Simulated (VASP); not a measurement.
# CaC2 (I4/mmm) in VASP: further runs

Runs on CaC2. Level: PBEsol. Tasks: single point.

Everything below comes from runs of VASP 6.6.1. Logs are shortened: lines on timing, memory, paths and dates and some standing lists are left out, and cuts for length are marked.

## 1. The cell of the first run

The structure is tetragonal, space group I4/mmm (No. 139). Conventional cell: a = 3.748 Å, b = 3.748 Å, c = 6.824 Å, α = 90.00°, β = 90.00°, γ = 90.00°. Ca (site symmetry 4/mmm) has 10 C at 2.73 to 2.74 Å within 3.6 Å. Within 1.8 Å of C (site symmetry 4mm) lie 1 C at 1.34 Å.

## 2. Single point, PBEsol

INCAR

```
SYSTEM = CaC2
  ALGO = Normal
  EDIFF = 1E-7
  ENCUT = 520
  GGA = PS
  ISIF = 2
  ISMEAR = 0
  LASPH = .TRUE.
  LCHARG = .FALSE.
  LREAL = .FALSE.
  LWAVE = .FALSE.
  NBANDS = 16
  NELM = 100
  PREC = Accurate
  SIGMA = 0.05
```

KPOINTS

```
k-points
0
G
  12 12 12
  0 0 0
```

POSCAR

```
CaC2
1.0
   -1.8738117401      1.8738117401      3.4121769024
    1.8738117401     -1.8738117401      3.4121769024
    1.8738117401      1.8738117401     -3.4121769024
Ca C
1 2
Direct
    0.0000000000      0.0000000000      0.0000000000
    0.5978927200      0.5978927200      0.0000000000
    0.4021072800      0.4021072800      0.0000000000
```

Potentials or basis: VASP PAW PBE potentials, release 64 (Ca_sv, C).

Started as:

```
cat potpaw_PBE.64/Ca_sv/POTCAR potpaw_PBE.64/C/POTCAR > POTCAR
mpirun -np 1 vasp_std > vasp.out
```

OUTCAR:

```text
SYSTEM = CaC2
   EDIFF = 1E-7
   ENCUT = 520
   GGA = PS
   ISIF = 2
   ISMEAR = 0
   LASPH = .TRUE.
   LREAL = .FALSE.
   NELM = 100
   PREC = Accurate

 ion  position               nearest neighbor table
   1  0.000  0.000  0.000-
   2  0.598  0.598  0.000-   3 1.34
   3  0.402  0.402  0.000-   2 1.34

  LATTYP: Found a body centered tetragonal cell.
 ALAT       =     3.7476234802
 C/A-ratio  =     1.8209817077

  Lattice vectors:

 A1 = (  -1.8738117401,   1.8738117401,   3.4121769024)
 A2 = (   1.8738117401,  -1.8738117401,   3.4121769024)
 A3 = (   1.8738117401,   1.8738117401,  -3.4121769024)

Analysis of symmetry for initial positions (statically):
=====================================================================
 Subroutine PRICEL returns:
 Original cell was already a primitive cell.

 Routine SETGRP: Setting up the symmetry group for a
 body centered tetragonal supercell.

 Subroutine GETGRP returns: Found 16 space group operations
 (whereof 16 operations were pure point group operations)
 out of a pool of 16 trial point group operations.

The static configuration has the point symmetry D_4h.

Analysis of symmetry for dynamics (positions and initial velocities):
=====================================================================
 Subroutine PRICEL returns:
 Original cell was already a primitive cell.

 Routine SETGRP: Setting up the symmetry group for a
 body centered tetragonal supercell.

 Subroutine GETGRP returns: Found 16 space group operations
 (whereof 16 operations were pure point group operations)
 out of a pool of 16 trial point group operations.

The dynamic configuration has the point symmetry D_4h.

 Subroutine INISYM returns: Found 16 space group operations
 (whereof 16 operations are pure point group operations),
 and found     1 'primitive' translations

----------------------------------------------------------------------------------------

                                     Primitive cell

  volume of cell :      47.9229

  direct lattice vectors                    reciprocal lattice vectors
    -1.873811740  1.873811740  3.412176902     0.000000000  0.266835771  0.146534020
     1.873811740 -1.873811740  3.412176902     0.266835771  0.000000000  0.146534020
     1.873811740  1.873811740 -3.412176902     0.266835771  0.266835771  0.000000000

  length of vectors
     4.320334719  4.320334719  4.320334719     0.304423304  0.304423304  0.377362766

  position of ions in fractional coordinates (direct lattice)
     0.000000000  0.000000000  0.000000000
     0.597892720  0.597892720  0.000000000
     0.402107280  0.402107280  0.000000000

  ion indices of the primitive-cell ions
   primitive index   ion index
                 1           1
                 2           2
                 3           3

----------------------------------------------------------------------------------------

 KPOINTS: k-points

Automatic generation of k-mesh.
 Grid dimensions read from file:
 generate k-points for:   12   12   12

 Generating k-lattice:

  Cartesian coordinates                     Fractional coordinates (reciprocal lattice)
     0.000000000  0.022236314  0.012211168     0.083333333  0.000000000  0.000000000
     0.022236314  0.000000000  0.012211168     0.000000000  0.083333333  0.000000000
     0.022236314  0.022236314  0.000000000     0.000000000  0.000000000  0.083333333

  Length of vectors
     0.025368609  0.025368609  0.031446897

  Shift w.r.t. Gamma in fractional coordinates (k-lattice)
     0.000000000  0.000000000  0.000000000

 Subroutine IBZKPT returns following result:
 ===========================================

 Found    163 irreducible k-points:

 Following reciprocal coordinates:
            Coordinates               Weight
  0.000000  0.000000  0.000000      1.000000
  0.083333  0.000000 -0.000000      8.000000
  0.166667  0.000000 -0.000000      8.000000
  0.250000  0.000000 -0.000000      8.000000
  0.333333  0.000000 -0.000000      8.000000
  0.416667  0.000000 -0.000000      8.000000
[... 16 lines left out ...]
  0.500000  0.166667 -0.000000     16.000000
 -0.416667  0.166667  0.000000     16.000000
 [... further k-points ...]
   k-points           NKPTS =    163   k-points in BZ     NKDIM =    163   number of bands    NBANDS=     16
   number of dos      NEDOS =    301   number of ions     NIONS =      3
   total plane-waves  NPLWV =  32768
   dimension x,y,z NGX =    32 NGY =   32 NGZ =   32
   dimension x,y,z NGXF=    64 NGYF=   64 NGZF=   64
   ions per type =               1   2
   NGX,Y,Z   is equivalent  to a cutoff of  12.31, 12.31, 12.31 a.u.
   NGXF,Y,Z  is equivalent  to a cutoff of  24.63, 24.63, 24.63 a.u.
 SYSTEM =  CaC2
   PREC   = accura    normal or accurate (medium, high low for compatibility)
   ISTART =      0    job   : 0-new  1-cont  2-samecut
   ICHARG =      2    charge: 1-file 2-atom 10-const
   ISPIN  =      1    spin polarized calculation?
   LNONCOLLINEAR =      F non collinear calculations
   LSORBIT =      F    spin-orbit coupling
   LASPH  =      T    aspherical Exc in radial PAW
   ENCUT  =  520.0 eV  38.22 Ry    6.18 a.u.   8.03  8.03  8.03*2*pi/ulx,y,z
   NELM   =    100;   NELMIN=  2; NELMDL= -5     # of ELM steps
   EDIFF  = 0.1E-06   stopping-criterion for ELM
   LREAL  =      F    real-space projection
   EDIFFG = 0.1E-05   stopping-criterion for IOM
   NSW    =      0    number of steps for IOM
   IBRION =     -1    ionic relax: 0-MD 1-quasi-New 2-CG
   NFREE  =      0    steps in history (QN), initial steepest desc. (CG)
   ISIF   =      2    stress and relaxation
   ISYM   =      2    0-nonsym 1-usesym 2-fastsym
   POTIM  = 0.5000    time-step for ionic-motion
   TEBEG  =    0.0;   TEEND  =   0.0 temperature during run
   PSTRESS=    0.0 pullay stress
   NELECT =      18.0000    total number of electrons
   NUPDOWN=      -1.0000    fix difference up-down
   EMIN   =  10.00;   EMAX   =-10.00  energy-range for DOS
   EFERMI =   0.00;   METHOD = LEGACY
   ISMEAR =     0;   SIGMA  =   0.05  broadening in eV -4-tet -1-fermi 0-gaus
   EFERMI_NEDOS =   21; number of points for ismear=-14 and -15
   IALGO  =     38    algorithm
   IMIX   =      4    mixing-type and parameters
     AMIX     =   0.40;   BMIX     =  1.00
     AMIX_MAG =   1.60;   BMIX_MAG =  1.00
  volume/ion in A,a.u.               =      15.97       107.80
  Fermi-wavevector in a.u.,A,eV,Ry     =   1.181185  2.232116 18.982815  1.395198
  Thomas-Fermi vector in A             =   2.317463
   LORBIT       =      0    0 simple, 1 ext, 2 COOP (PROOUT), +10 PAW based schemes
   GGA     = PS    functional components
   LHFCALC =     F    Hartree Fock is set to
   AEXX    =    0.0000 exact exchange contribution
   IVDW    =     0    specifies the selected vdW correction
   LEPSILON=     F    determine dielectric tensor
   LRPA    =     F    only Hartree local field effects (RPA)
 non-spin polarized calculation
 Gauss-broadening in eV      SIGMA  =   0.05
  energy-cutoff  :      520.00
  volume of cell :       47.92
 maximum number of plane-waves:      1308
   NGX = 17   NGY = 17   NGZ = 17

 number of electron      17.9999997 magnetization

 Free energy of the ion-electron system (eV)
  ---------------------------------------------------
  ext. energy  EPLUGINS =         0.00000000
  ---------------------------------------------------
  free energy    TOTEN  =       -20.88705361 eV

  energy without entropy =      -20.88705361  energy(sigma->0) =      -20.88705361

 E-fermi :   2.0264     XC(G=0):  -9.6528

 val. band max:        1.7695792784   @ k =   0.5000   0.5000   0.5000
 cond. band min:       2.3889534272   @ k =   0.5000   0.5000  -0.0000
 fundamental gap:      0.6193741488
 Fermi energy:         2.0263620820

 k-point     1 :       0.0000    0.0000    0.0000
  band No.  band energies     occupation
      1     -37.4032      2.00000
      2     -18.4719      2.00000
      3     -18.4719      2.00000
      4     -18.4144      2.00000
      5     -11.1707      2.00000
      6      -1.2190      2.00000
[... 8 lines left out ...]
     15      10.3120      0.00000
     16      10.3120      0.00000

 k-point     2 :       0.0833    0.0000   -0.0000
  band No.  band energies     occupation
      1     -37.4023      2.00000
      2     -18.4859      2.00000
      3     -18.4709      2.00000
      4     -18.4163      2.00000
      5     -11.1336      2.00000
      6      -1.6092      2.00000
[... 8 lines left out ...]
     15      10.0738      0.00000
     16      10.2208      0.00000

 k-point     3 :       0.1667    0.0000   -0.0000
  band No.  band energies     occupation
      1     -37.3999      2.00000
      2     -18.5244      2.00000
      3     -18.4682      2.00000
      4     -18.4210      2.00000
      5     -11.0314      2.00000
      6      -2.0104      2.00000
[... 8 lines left out ...]
     15       9.5367      0.00000
     16       9.9471      0.00000

 k-point     4 :       0.2500    0.0000   -0.0000
  band No.  band energies     occupation
      1     -37.3967      2.00000
      2     -18.5764      2.00000
      3     -18.4646      2.00000
      4     -18.4269      2.00000
      5     -10.8891      2.00000
      6      -2.3808      2.00000
[... 8 lines left out ...]
     15       8.9742      0.00000
     16       9.4971      0.00000
[... 324 lines left out ...]
 k-point    22 :       0.4167    0.1667   -0.0000
  band No.  band energies     occupation
      1     -37.3883      2.00000
      2     -18.6482      2.00000
      3     -18.4974      2.00000
      4     -18.4393      2.00000
      5     -10.6478      2.00000
      6      -2.8283      2.00000
[... 8 lines left out ...]
     15       8.8957      0.00000
     16       9.0351      0.00000

 k-point    23 :       0.5000    0.1667   -0.0000
  band No.  band energies     occupation
      1     -37.3878      2.00000
      2     -18.6588      2.00000
      3     -18.4943      2.00000
      4     -18.4366      2.00000
      5     -10.6388      2.00000
      6      -2.7158      2.00000
[... 8 lines left out ...]
     15       9.0530      0.00000
     16       9.1821      0.00000

 k-point    24 :      -0.4167    0.1667    0.0000
  band No.  band energies     occupation
      1     -37.3890      2.00000
      2     -18.6454      2.00000
      3     -18.4947      2.00000
      4     -18.4315      2.00000
      5     -10.6831      2.00000
      6      -2.4994      2.00000
[... 8 lines left out ...]
     15       9.1879      0.00000
     16       9.6337      0.00000

 [... further k-points ...]

------------------------ aborting loop because EDIFF is reached ----------------------------------------

  FORCE on cell =-STRESS in cart. coord.  units (eV):
  Direction    XX          YY          ZZ          XY          YZ          ZX
  --------------------------------------------------------------------------------------
  -------------------------------------------------------------------------------------
  Total        0.5808201      0.5808201     -8.3867307      0.0000000     -0.0000000      0.0000000
  in kB       19.4181926     19.4181926   -280.3882686      0.0000000     -0.0000000      0.0000000
  external PRESSURE =     -80.5172945 kB  Pullay stress =       0.0000000 kB

 VOLUME and BASIS-vectors are now :
 -----------------------------------------------------------------------------
  energy-cutoff  :      520.00
  volume of cell :       47.92
      direct lattice vectors                 reciprocal lattice vectors
    -1.873811740  1.873811740  3.412176902     0.000000000  0.266835771  0.146534020
     1.873811740 -1.873811740  3.412176902     0.266835771  0.000000000  0.146534020
     1.873811740  1.873811740 -3.412176902     0.266835771  0.266835771  0.000000000

 POSITION                                       TOTAL-FORCE (eV/Angst)
 -----------------------------------------------------------------------------------
      0.00000      0.00000      0.00000         0.000000      0.000000      0.000000
      0.00000      0.00000      4.08023        -0.000000     -0.000000     -4.101263
      0.00000      0.00000      2.74412        -0.000000     -0.000000      4.101263
 -----------------------------------------------------------------------------------
    total drift:                                0.000000      0.000000      0.000000

  FREE ENERGIE OF THE ION-ELECTRON SYSTEM (eV)
  ---------------------------------------------------
  free  energy   TOTEN  =       -20.8870536095 eV

  energy  without entropy=      -20.8870536095  energy(sigma->0) =      -20.88705361
```

Wall time 46 s (1 thread of Intel Xeon 6975P-C (Granite Rapids), shared host); peak memory 0.26 GiB.

What came out:

- Free energy: -20.8871 eV
- Pressure: -8.1 GPa
- Largest force: 4.101 eV/Å
- Band gap on the k mesh: 0.62 eV (least direct gap 1.77 eV)

Forces in eV/Å, atoms in the order of the input:
```
Ca   0.000  0.000  0.000
C    0.000  0.000 -4.101
C    0.000  0.000  4.101
```

Levels at points of the mesh, in eV from the valence-band top:
| k point | band 6 | band 7 | band 8 | band 9 | band 10 | band 11 | band 12 | band 13 |
| --- | --- | --- | --- | --- | --- | --- | --- | --- |
| (0.00, 0.00, 0.00) | -2.99 | -2.96 | -1.05 | -1.05 | 2.75 | 2.75 | 3.62 | 5.19 |
| (0.50, 0.00, 0.00) | -4.74 | -2.83 | -2.00 | -1.22 | 3.98 | 5.12 | 5.76 | 6.02 |
| (0.50, 0.50, 0.00) | -3.67 | -2.87 | -1.85 | -1.15 | 0.62 | 4.24 | 6.32 | 7.07 |
| (0.50, 0.50, 0.50) | -5.28 | -1.60 | -1.60 | 0.00 | 2.81 | 5.40 | 5.40 | 5.69 |

Caveat: the cell stands under tension; the PAW data sets were made with another functional, which shifts forces and pressure a little. A k mesh can miss the band edges.

## 3. Single point, PBEsol

INCAR

```
SYSTEM = CaC2
PREC = Accurate ; ENCUT = 520
EDIFF = 1E-7 ; ISMEAR = 0
SIGMA = 0.05 ; LREAL = .FALSE.
LASPH = .TRUE. ; NELM = 80
ALGO = Normal ; ISIF = 2
LWAVE = .FALSE. ; LCHARG = .FALSE.
GGA = PS ; NBANDS = 16
```

KPOINTS

```
regular mesh
0
G
  12 12 12
  0 0 0
```

POSCAR

```
CaC2
1.0
   -1.9607991336      1.9607991336      3.1161419823
    1.9607991336     -1.9607991336      3.1161419823
    1.9607991336      1.9607991336     -3.1161419823
Ca C
1 2
Direct
    0.0000000000      0.0000000000      0.0000000000
    0.5978927200      0.5978927200      0.0000000000
    0.4021072800      0.4021072800      0.0000000000
```

Potentials or basis: VASP PAW PBE potentials, release 64 (Ca_sv, C).

Started as:

```
cat potpaw_PBE.64/Ca_sv/POTCAR potpaw_PBE.64/C/POTCAR > POTCAR
mpirun -np 1 vasp_std > vasp.out
```

OUTCAR:

```text
SYSTEM = CaC2
   PREC = Accurate
   ENCUT = 520
   EDIFF = 1E-7
   ISMEAR = 0
   LREAL = .FALSE.
   LASPH = .TRUE.
   NELM = 80
   ISIF = 2
   GGA = PS

 ion  position               nearest neighbor table
   1  0.000  0.000  0.000-   2 2.51   3 2.51
   2  0.598  0.598  0.000-   3 1.22   1 2.51
   3  0.402  0.402  0.000-   2 1.22   1 2.51

  LATTYP: Found a body centered tetragonal cell.
 ALAT       =     3.9215982672
 C/A-ratio  =     1.5892203994

  Lattice vectors:
[... 647 lines left out ...]

  FORCE on cell =-STRESS in cart. coord.  units (eV):
  Direction    XX          YY          ZZ          XY          YZ          ZX
  --------------------------------------------------------------------------------------
  -------------------------------------------------------------------------------------
  Total       -0.8602471     -0.8602471      4.9424358      0.0000000      0.0000000      0.0000000
  in kB      -28.7600971    -28.7600971    165.2373340      0.0000000      0.0000000      0.0000000
  external PRESSURE =      35.9057133 kB  Pullay stress =       0.0000000 kB

 VOLUME and BASIS-vectors are now :
 -----------------------------------------------------------------------------
  energy-cutoff  :      520.00
  volume of cell :       47.92
      direct lattice vectors                 reciprocal lattice vectors
    -1.960799134  1.960799134  3.116141982     0.000000000  0.254998073  0.160454820
     1.960799134 -1.960799134  3.116141982     0.254998073  0.000000000  0.160454820
     1.960799134  1.960799134 -3.116141982     0.254998073  0.254998073  0.000000000

 POSITION                                       TOTAL-FORCE (eV/Angst)
 -----------------------------------------------------------------------------------
      0.00000      0.00000      0.00000        -0.000000     -0.000000      0.000000
      0.00000      0.00000      3.72624         0.000000      0.000000      3.484692
      0.00000      0.00000      2.50605        -0.000000     -0.000000     -3.484692
 -----------------------------------------------------------------------------------
    total drift:                                0.000000      0.000000      0.000000

  FREE ENERGIE OF THE ION-ELECTRON SYSTEM (eV)
  ---------------------------------------------------
  free  energy   TOTEN  =       -21.0868274814 eV

  energy  without entropy=      -21.0868274814  energy(sigma->0) =      -21.08682748
```

stdout:

```text
POSCAR found type information on POSCAR CaC
 POSCAR found :  2 types and       3 ions
 scaLAPACK will be used
 -----------------------------------------------------------------------------
|                                                                             |
|                                                                             |
|     You enforced a specific xc type in the INCAR file but a different       |
|     I HOPE YOU KNOW WHAT YOU ARE DOING!                                     |
|                                                                             |
 -----------------------------------------------------------------------------

 LDA part: xc-table for (Slater+PW92), standard interpolation
 POSCAR, INCAR and KPOINTS ok, starting setup
 FFT: planning ... GRIDC
 FFT: planning ... GRID_SOFT
 FFT: planning ... GRID
 WAVECAR not read
 entering main loop
```

Wall time 45 s (1 thread of Intel Xeon 6975P-C (Granite Rapids), shared host); peak memory 0.26 GiB.

What came out:

| Quantity | Value |
| --- | --- |
| Free energy | -21.0868 eV |
| Pressure | 3.6 GPa |
| Largest force | 3.485 eV/Å |
| Band gap on the k mesh | 1.44 eV (least direct gap 2.48 eV) |

Forces in eV/Å, atoms in the order of the input:
```
Ca   0.000  0.000  0.000
C    0.000  0.000  3.485
C    0.000  0.000 -3.485
```

Caveat: the cell stands under pressure; the PAW data sets were made with another functional, which shifts forces and pressure a little. A k mesh can miss the band edges.
